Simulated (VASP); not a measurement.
# YbS: pressure against volume, fitted and tested on a withheld row

The database entry behind the starting cell differs from later determinations by our own check (about 0.3 % short), so it need not match the best structure at ambient conditions.

System: YbS, 1 Yb and 1 S in the cell, space group Fm-3m. From the study “YbS: structure and properties in VASP”.

Method: PBEsol, DFT+U (Yb f 6 eV), zero-moment start; plane waves and PAW (Yb, S) (VASP 6.6.1). Settings shared by all rows: PAW datasets (Yb, S), PAW release PBE 64, 7×7×7 k-mesh, ENCUT 450 eV, ISMEAR 0, SIGMA 0.05 eV. At PBEsol + U the magnetic starts gave no state below the non-magnetic one; other levels were not tested for magnetism. Spin-orbit coupling is left out, and with elements this heavy it would split and shift bands near the edges, and it can change the kind of a small gap. No search among competing phases was made, and a listed structure need not be the one stable at ambient conditions. All values are for a static lattice at zero temperature.

Each row is one run; the cell is scaled evenly and the fractional positions agree within 0.0002.

The table, with one value held back:

```csv
volume (Å³/atom),pressure (GPa)
20.271,4.453
20.702,2.577
21.133,1.187
21.564,?
21.996,-1.441
22.427,-2.577
22.858,-3.431
```

What pressure should the row at volume = 21.564 Å³/atom hold? Fit a suitable law to the other rows.

**Law.** The bulk modulus is B = −dP/d ln V, and it changes with volume, so the pressure is fitted as a parabola in u = ln(V/21.564). In symbols, P = c0 + c1 u + c2 u², with pressure in GPa.

**Fit.** Least squares on 6 rows gives c0 = -0.25356, c1 = -64.8108 and c2 = 172.393.

```csv
volume (Å³/atom),u,computed,fit,computed − fit
20.271,-0.061834,4.453,4.4131,0.0399
20.702,-0.040795,2.577,2.6773,-0.1003
21.133,-0.020189,1.187,1.1252,0.0618
21.996,0.019835,-1.441,-1.4713,0.0303
22.427,0.03924,-2.577,-2.5313,-0.0457
22.858,0.058276,-3.431,-3.4450,0.0140
```

At V = 21.564, where u = 0, the slope gives B = −dP/d ln V = 64.8 GPa. The fit crosses zero pressure at u = -0.00387, V = 21.48 Å³/atom.

**Prediction.** At volume = 21.564 Å³/atom, u = 0, so the law predicts -0.2536 GPa. The computed value is -0.116 GPa, 0.1376 above the prediction. The row lies between fitted rows, so this is an interpolation. The miss is 2.5 times the rms residual of the fit, 0.0558.

So the prediction fails: the law follows the fitted rows but not this one.

Wall times in the study that this comes from, which may hold more runs than are used here (VASP, SCF, PBEsol+U, spin-polarised, YbS, 2 atoms, k-mesh 7×7×7, cutoff 450 eV): 7 runs, 24 to 44 s each, on 4 MPI ranks of Intel Xeon Platinum 8488C (Sapphire Rapids), shared host.

[Lines on the potential files, build, host, timing and source positions are cut from VASP's logs without a mark.]

[Logs are printed without paths, hosts, clocks, repeated set-up lines and the standing remarks that a program may print on its own settings, such as how far it seeks lower states.]

[Hosts, paths, dates, database ids (printed as entryN), source tags and the programs' standing remarks are cut or masked in the printed files.]

[A measured line is paired with the nearest computed mode of its activity, which favours agreement.]

[In band tables of VASP the shares of atoms and orbitals are scaled to a sum of 1 inside the atoms' spheres.]
